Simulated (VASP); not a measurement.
# MgSc (Pm-3m) in VASP: notebook

One crystal, MgSc, is run at these levels: r2SCAN; tasks: single point.

Everything below comes from runs of VASP 6.6.1. Logs are shortened: lines on timing, memory, paths and dates and some standing lists are left out, and cuts for length are marked.

### 1 The structure

It takes space group Pm-3m (No. 221, cubic). Conventional cell: a = 3.596 Å, b = 3.596 Å, c = 3.596 Å, α = 90.00°, β = 90.00°, γ = 90.00°. Around Mg (site symmetry m-3m) lie 8 Sc at 3.11 Å. Sc (site symmetry m-3m) has 8 Mg at 3.11 Å as nearest neighbours.

The cell comes from a database or a generator and needn't be the stable form of this composition.

### 2 Single point, r2SCAN

POSCAR reads:

```
MgSc
1.0
    3.5964512400      0.0000000000      0.0000000000
    0.0000000000      3.5964512400      0.0000000000
    0.0000000000      0.0000000000      3.5964512400
Mg Sc
1 1
Direct
    0.0000000000      0.0000000000      0.0000000000
    0.5000000000      0.5000000000      0.5000000000
```

INCAR.step1 reads:

```
SYSTEM = MgSc
  PREC = Accurate
  ENCUT = 520
  ISMEAR = 0
  SIGMA = 0.15
  LREAL = .False.
  LASPH = .True.
  NELM = 100
  NBANDS = 14
  GGA = PE
  ALGO = Normal
  EDIFF = 1E-4
  LWAVE = .True.
  LCHARG = .False.
```

INCAR.step2 reads:

```
SYSTEM = MgSc
  PREC = Accurate
  ENCUT = 520
  EDIFF = 1E-6
  ISMEAR = 0
  SIGMA = 0.15
  LREAL = .False.
  LASPH = .True.
  NELM = 100
  ALGO = Normal
  ISIF = 2
  LWAVE = .False.
  LCHARG = .False.
  METAGGA = R2SCAN
  LMIXTAU = .True.
  NBANDS = 14
  ISTART = 1
```

KPOINTS reads:

```
regular mesh
0
Gamma
  14 14 14
  0 0 0
```

Potentials or basis: VASP PAW PBE potentials, release 64 (Mg, Sc_sv).

Run with:

```bash
$ cat potpaw_PBE.64/Mg/POTCAR potpaw_PBE.64/Sc_sv/POTCAR > POTCAR
$ cp INCAR.step1 INCAR
$ mpirun -np 1 vasp_std > vasp.out
$ cp INCAR.step2 INCAR
$ mpirun -np 1 vasp_std > vasp.out
```

OUTCAR:

```text
SYSTEM = MgSc
   PREC = Accurate
   ENCUT = 520
   EDIFF = 1E-6
   ISMEAR = 0
   LREAL = .False.
   LASPH = .True.
   NELM = 100
   ISIF = 2
   METAGGA = R2SCAN
   ISTART = 1

 ion  position               nearest neighbor table
   1  0.000  0.000  0.000-   2 3.11   2 3.11   2 3.11   2 3.11   2 3.11   2 3.11   2 3.11   2 3.11

   2  0.500  0.500  0.500-   1 3.11   1 3.11   1 3.11   1 3.11   1 3.11   1 3.11   1 3.11   1 3.11

  LATTYP: Found a simple cubic cell.
 ALAT       =     3.5964512400

  Lattice vectors:

 A1 = (   3.5964512400,   0.0000000000,   0.0000000000)
 A2 = (   0.0000000000,   3.5964512400,   0.0000000000)
 A3 = (   0.0000000000,   0.0000000000,   3.5964512400)

Analysis of symmetry for initial positions (statically):
=====================================================================
 Subroutine PRICEL returns:
 Original cell was already a primitive cell.

 Routine SETGRP: Setting up the symmetry group for a
 simple cubic supercell.

 Subroutine GETGRP returns: Found 48 space group operations
 (whereof 48 operations were pure point group operations)
 out of a pool of 48 trial point group operations.

The static configuration has the point symmetry O_h .

Analysis of symmetry for dynamics (positions and initial velocities):
=====================================================================
 Subroutine PRICEL returns:
 Original cell was already a primitive cell.

 Routine SETGRP: Setting up the symmetry group for a
 simple cubic supercell.

 Subroutine GETGRP returns: Found 48 space group operations
 (whereof 48 operations were pure point group operations)
 out of a pool of 48 trial point group operations.

The dynamic configuration has the point symmetry O_h .

 Subroutine INISYM returns: Found 48 space group operations
 (whereof 48 operations are pure point group operations),
 and found     1 'primitive' translations

----------------------------------------------------------------------------------------

                                     Primitive cell

  volume of cell :      46.5182

  direct lattice vectors                    reciprocal lattice vectors
     3.596451240  0.000000000  0.000000000     0.278051872  0.000000000  0.000000000
     0.000000000  3.596451240  0.000000000     0.000000000  0.278051872  0.000000000
     0.000000000  0.000000000  3.596451240     0.000000000  0.000000000  0.278051872

  length of vectors
     3.596451240  3.596451240  3.596451240     0.278051872  0.278051872  0.278051872

  position of ions in fractional coordinates (direct lattice)
     0.000000000  0.000000000  0.000000000
     0.500000000  0.500000000  0.500000000

  ion indices of the primitive-cell ions
   primitive index   ion index
                 1           1
                 2           2

----------------------------------------------------------------------------------------

 KPOINTS: regular mesh

Automatic generation of k-mesh.
 Grid dimensions read from file:
 generate k-points for:   14   14   14

 Generating k-lattice:

  Cartesian coordinates                     Fractional coordinates (reciprocal lattice)
     0.019860848  0.000000000  0.000000000     0.071428571  0.000000000  0.000000000
     0.000000000  0.019860848  0.000000000     0.000000000  0.071428571  0.000000000
     0.000000000  0.000000000  0.019860848     0.000000000  0.000000000  0.071428571

  Length of vectors
     0.019860848  0.019860848  0.019860848

  Shift w.r.t. Gamma in fractional coordinates (k-lattice)
     0.000000000  0.000000000  0.000000000

 Subroutine IBZKPT returns following result:
 ===========================================

 Found    120 irreducible k-points:

 Following reciprocal coordinates:
            Coordinates               Weight
  0.000000  0.000000  0.000000      1.000000
  0.071429  0.000000  0.000000      6.000000
  0.142857  0.000000  0.000000      6.000000
  0.214286  0.000000  0.000000      6.000000
  0.285714  0.000000  0.000000      6.000000
  0.357143  0.000000  0.000000      6.000000
[... 16 lines left out ...]
  0.285714  0.214286  0.000000     24.000000
  0.357143  0.214286  0.000000     24.000000
 [... further k-points ...]
   k-points           NKPTS =    120   k-points in BZ     NKDIM =    120   number of bands    NBANDS=     14
   number of dos      NEDOS =    301   number of ions     NIONS =      2
   total plane-waves  NPLWV =  21952
   dimension x,y,z NGX =    28 NGY =   28 NGZ =   28
   dimension x,y,z NGXF=    56 NGYF=   56 NGZF=   56
   ions per type =               1   1
   NGX,Y,Z   is equivalent  to a cutoff of  12.94, 12.94, 12.94 a.u.
   NGXF,Y,Z  is equivalent  to a cutoff of  25.89, 25.89, 25.89 a.u.
 SYSTEM =  MgSc
   PREC   = accura    normal or accurate (medium, high low for compatibility)
   ISTART =      1    job   : 0-new  1-cont  2-samecut
   ICHARG =      0    charge: 1-file 2-atom 10-const
   ISPIN  =      1    spin polarized calculation?
   LNONCOLLINEAR =      F non collinear calculations
   LSORBIT =      F    spin-orbit coupling
   LASPH  =      T    aspherical Exc in radial PAW
   ENCUT  =  520.0 eV  38.22 Ry    6.18 a.u.   6.69  6.69  6.69*2*pi/ulx,y,z
   NELM   =    100;   NELMIN=  2; NELMDL=  0     # of ELM steps
   EDIFF  = 0.1E-05   stopping-criterion for ELM
   LREAL  =      F    real-space projection
   EDIFFG = 0.1E-04   stopping-criterion for IOM
   NSW    =      0    number of steps for IOM
   IBRION =     -1    ionic relax: 0-MD 1-quasi-New 2-CG
   NFREE  =      0    steps in history (QN), initial steepest desc. (CG)
   ISIF   =      2    stress and relaxation
   ISYM   =      2    0-nonsym 1-usesym 2-fastsym
   POTIM  = 0.5000    time-step for ionic-motion
   TEBEG  =    0.0;   TEEND  =   0.0 temperature during run
   PSTRESS=    0.0 pullay stress
   NELECT =      13.0000    total number of electrons
   NUPDOWN=      -1.0000    fix difference up-down
   EMIN   =  10.00;   EMAX   =-10.00  energy-range for DOS
   EFERMI =   0.00;   METHOD = LEGACY
   ISMEAR =     0;   SIGMA  =   0.15  broadening in eV -4-tet -1-fermi 0-gaus
   EFERMI_NEDOS =   21; number of points for ismear=-14 and -15
   IALGO  =     38    algorithm
   IMIX   =      4    mixing-type and parameters
     AMIX     =   0.40;   BMIX     =  1.00
     AMIX_MAG =   1.60;   BMIX_MAG =  1.00
  volume/ion in A,a.u.               =      23.26       156.96
  Fermi-wavevector in a.u.,A,eV,Ry     =   1.070324  2.022618 15.586734  1.145593
  Thomas-Fermi vector in A             =   2.206030
   LORBIT       =      0    0 simple, 1 ext, 2 COOP (PROOUT), +10 PAW based schemes
   METAGGA = R2SCAN    functional components
   LHFCALC =     F    Hartree Fock is set to
   AEXX    =    0.0000 exact exchange contribution
   IVDW    =     0    specifies the selected vdW correction
   LEPSILON=     F    determine dielectric tensor
   LRPA    =     F    only Hartree local field effects (RPA)
 non-spin polarized calculation
 Gauss-broadening in eV      SIGMA  =   0.15
  energy-cutoff  :      520.00
  volume of cell :       46.52
 maximum number of plane-waves:      1273
 NGX is ok and might be reduce to    28
   NGX = 13   NGY = 13   NGZ = 13

 number of electron      12.9999996 magnetization

 Free energy of the ion-electron system (eV)
  ---------------------------------------------------
  ext. energy  EPLUGINS =         0.00000000
  ---------------------------------------------------
  free energy    TOTEN  =       -15.63853762 eV

  energy without entropy =      -15.61413137  energy(sigma->0) =      -15.62633450

 E-fermi :   3.1563     XC(G=0):  -9.9442

 val. band max:        3.1342856585   @ k =   0.1429   0.1429   0.0000
 cond. band min:       3.1602663046   @ k =   0.2857   0.2143   0.0000
 fundamental gap:      0.0259806461
 Fermi energy:         3.1563364740

 k-point     1 :       0.0000    0.0000    0.0000
  band No.  band energies     occupation
      1     -48.8352      2.00000
      2     -26.4381      2.00000
      3     -26.4381      2.00000
      4     -26.4381      2.00000
      5      -3.2135      2.00000
      6       3.0758      1.55238
      7       3.0758      1.55238
      8       5.7703      0.00000
      9       5.7703      0.00000
     10       5.7703      0.00000
     11       8.6014      0.00000
     12       8.6014      0.00000
     13       8.6014      0.00000
     14      11.9182      0.00000

 k-point     2 :       0.0714    0.0000    0.0000
  band No.  band energies     occupation
      1     -48.8349      2.00000
      2     -26.4425      2.00000
      3     -26.4377      2.00000
      4     -26.4377      2.00000
      5      -3.1449      2.00000
      6       3.0476      1.69451
      7       3.1040      1.37811
      8       5.6808      0.00000
      9       5.6808      0.00000
     10       5.7769      0.00000
     11       8.2433      0.00000
     12       8.7433      0.00000
     13       8.7433      0.00000
     14      11.8448      0.00000

 k-point     3 :       0.1429    0.0000    0.0000
  band No.  band energies     occupation
      1     -48.8340      2.00000
      2     -26.4548      2.00000
      3     -26.4367      2.00000
      4     -26.4367      2.00000
      5      -2.9408      2.00000
      6       2.9303      1.96692
      7       3.1853      0.78470
      8       5.4615      0.00000
      9       5.4615      0.00000
     10       5.7956      0.00000
     11       7.5532      0.00000
     12       9.1209      0.00000
     13       9.1209      0.00000
     14      11.6334      0.00000

 k-point     4 :       0.2143    0.0000    0.0000
  band No.  band energies     occupation
      1     -48.8328      2.00000
      2     -26.4724      2.00000
      3     -26.4352      2.00000
      4     -26.4352      2.00000
      5      -2.6060      2.00000
      6       2.6413      2.00000
      7       3.3089      0.15026
      8       5.1986      0.00000
      9       5.1986      0.00000
     10       5.8228      0.00000
     11       6.9719      0.00000
     12       9.6509      0.00000
     13       9.6509      0.00000
     14      11.3149      0.00000

 k-point     5 :       0.2857    0.0000    0.0000
  band No.  band energies     occupation
      1     -48.8314      2.00000
      2     -26.4920      2.00000
      3     -26.4336      2.00000
      4     -26.4336      2.00000
      5      -2.1482      2.00000
      6       2.1224      2.00000
      7       3.4559      0.00474
      8       4.9530      0.00000
      9       4.9530      0.00000
     10       5.8534      0.00000
     11       6.6670      0.00000
[... 276 lines left out ...]
 k-point    22 :       0.2143    0.2143    0.0000
  band No.  band energies     occupation
      1     -48.8305      2.00000
      2     -26.4700      2.00000
      3     -26.4680      2.00000
      4     -26.4323      2.00000
      5      -2.0228      2.00000
      6       2.9047      1.98233
      7       3.0088      1.83579
      8       4.5727      0.00000
      9       5.1861      0.00000
     10       5.4264      0.00000
     11       7.2843      0.00000
     12       8.0801      0.00000
     13      10.5938      0.00000
     14      11.6315      0.00000

 k-point    23 :       0.2857    0.2143    0.0000
  band No.  band energies     occupation
      1     -48.8291      2.00000
      2     -26.4882      2.00000
      3     -26.4670      2.00000
      4     -26.4307      2.00000
      5      -1.5857      2.00000
      6       2.4705      2.00000
      7       3.1603      0.97044
      8       4.4149      0.00000
      9       5.0327      0.00000
     10       5.4013      0.00000
     11       6.9675      0.00000
     12       8.2893      0.00000
     13      11.1761      0.00000
     14      11.2981      0.00000

 k-point    24 :       0.3571    0.2143    0.0000
  band No.  band energies     occupation
      1     -48.8279      2.00000
      2     -26.5055      2.00000
      3     -26.4652      2.00000
      4     -26.4292      2.00000
      5      -1.0450      2.00000
      6       1.8061      2.00000
      7       3.3950      0.02445
      8       4.2815      0.00000
      9       4.8662      0.00000
     10       5.4293      0.00000
     11       6.7391      0.00000
     12       8.6822      0.00000
     13      10.8026      0.00000
     14      11.8240      0.00000

 [... further k-points ...]

------------------------ aborting loop because EDIFF is reached ----------------------------------------

  FORCE on cell =-STRESS in cart. coord.  units (eV):
  Direction    XX          YY          ZZ          XY          YZ          ZX
  --------------------------------------------------------------------------------------
  -------------------------------------------------------------------------------------
  Total        0.0137981      0.0137981      0.0137981     -0.0000000     -0.0000000      0.0000000
  in kB        0.4752351      0.4752351      0.4752351     -0.0000000     -0.0000000      0.0000000
  external PRESSURE =       0.4752351 kB  Pullay stress =       0.0000000 kB

 VOLUME and BASIS-vectors are now :
 -----------------------------------------------------------------------------
  energy-cutoff  :      520.00
  volume of cell :       46.52
      direct lattice vectors                 reciprocal lattice vectors
     3.596451240  0.000000000  0.000000000     0.278051872  0.000000000  0.000000000
     0.000000000  3.596451240  0.000000000     0.000000000  0.278051872  0.000000000
     0.000000000  0.000000000  3.596451240     0.000000000  0.000000000  0.278051872

 POSITION                                       TOTAL-FORCE (eV/Angst)
 -----------------------------------------------------------------------------------
      0.00000      0.00000      0.00000         0.000000      0.000000      0.000000
      1.79823      1.79823      1.79823         0.000000      0.000000      0.000000
 -----------------------------------------------------------------------------------
    total drift:                                0.000000      0.000000      0.000000

  FREE ENERGIE OF THE ION-ELECTRON SYSTEM (eV)
  ---------------------------------------------------
  free  energy   TOTEN  =       -15.6385376214 eV

  energy  without entropy=      -15.6141313739  energy(sigma->0) =      -15.62633450
```

Run time: 2.2 min. Hardware: 1 thread of Intel Xeon Platinum 8559C (Emerald Rapids), shared host; peak memory 0.22 GiB.

Results:

```
Free energy            : -15.6385 eV
Pressure               : 0.0 GPa
Band gap on the k mesh : none (metal or under the smearing width)
```

Caveat: the PAW data sets were made with another functional, which shifts forces and pressure a little.

### 3 Single point, r2SCAN

POSCAR is that of step 2.

INCAR.step1 reads:

```
SYSTEM = MgSc
PREC = Accurate
ENCUT = 520
ISMEAR = 0
SIGMA = 0.15
LREAL = .FALSE.
LASPH = .TRUE.
NELM = 100
NBANDS = 14
GGA = PE
ALGO = Normal
EDIFF = 1E-4
LWAVE = .TRUE.
LCHARG = .FALSE.
```

INCAR.step2 reads:

```
SYSTEM = MgSc
PREC = Accurate
ENCUT = 520
EDIFF = 1E-7
ISMEAR = 0
SIGMA = 0.15
LREAL = .FALSE.
LASPH = .TRUE.
NELM = 100
ALGO = Normal
ISIF = 2
LWAVE = .FALSE.
LCHARG = .TRUE.
METAGGA = R2SCAN
LMIXTAU = .TRUE.
LELF = .TRUE.
LVHAR = .TRUE.
NBANDS = 14
ISTART = 1
```

KPOINTS reads:

```
regular mesh
0
G
  14 14 14
  0 0 0
```

Potentials or basis: VASP PAW PBE potentials, release 64 (Mg, Sc_sv).

Run with:

```bash
$ cat potpaw_PBE.64/Mg/POTCAR potpaw_PBE.64/Sc_sv/POTCAR > POTCAR
$ cp INCAR.step1 INCAR
$ mpirun -np 1 vasp_std > vasp.out
$ cp INCAR.step2 INCAR
$ mpirun -np 1 vasp_std > vasp.out
```

Wall time 2.1 min (1 thread of Intel Xeon Platinum 8559C (Emerald Rapids), shared host); peak memory 0.22 GiB.

Results (log left out):

```yaml
Free_energy: -15.6385 eV
Pressure: 0.0 GPa
Band_gap_on_the_k_mesh: none (metal or under the smearing width)
```

Levels at points of the mesh, in eV from the Fermi level:
| k point | band 4 | band 5 | band 6 | band 7 | band 8 | band 9 | band 10 | band 11 |
| --- | --- | --- | --- | --- | --- | --- | --- | --- |
| (0.00, 0.00, 0.00) | -29.59 | -6.37 | -0.08 | -0.08 | 2.61 | 2.61 | 2.61 | 5.45 |
| (0.50, 0.00, 0.00) | -29.59 | -3.34 | -3.30 | 0.59 | 1.44 | 1.44 | 2.75 | 3.51 |
| (0.50, 0.50, 0.00) | -29.58 | -2.23 | -0.49 | -0.49 | -0.40 | 1.76 | 1.76 | 3.30 |
| (0.50, 0.50, 0.50) | -29.66 | -1.01 | -1.01 | -1.01 | 2.99 | 2.99 | 2.99 | 3.35 |

Caveat: the PAW data sets were made with another functional, which shifts forces and pressure a little.
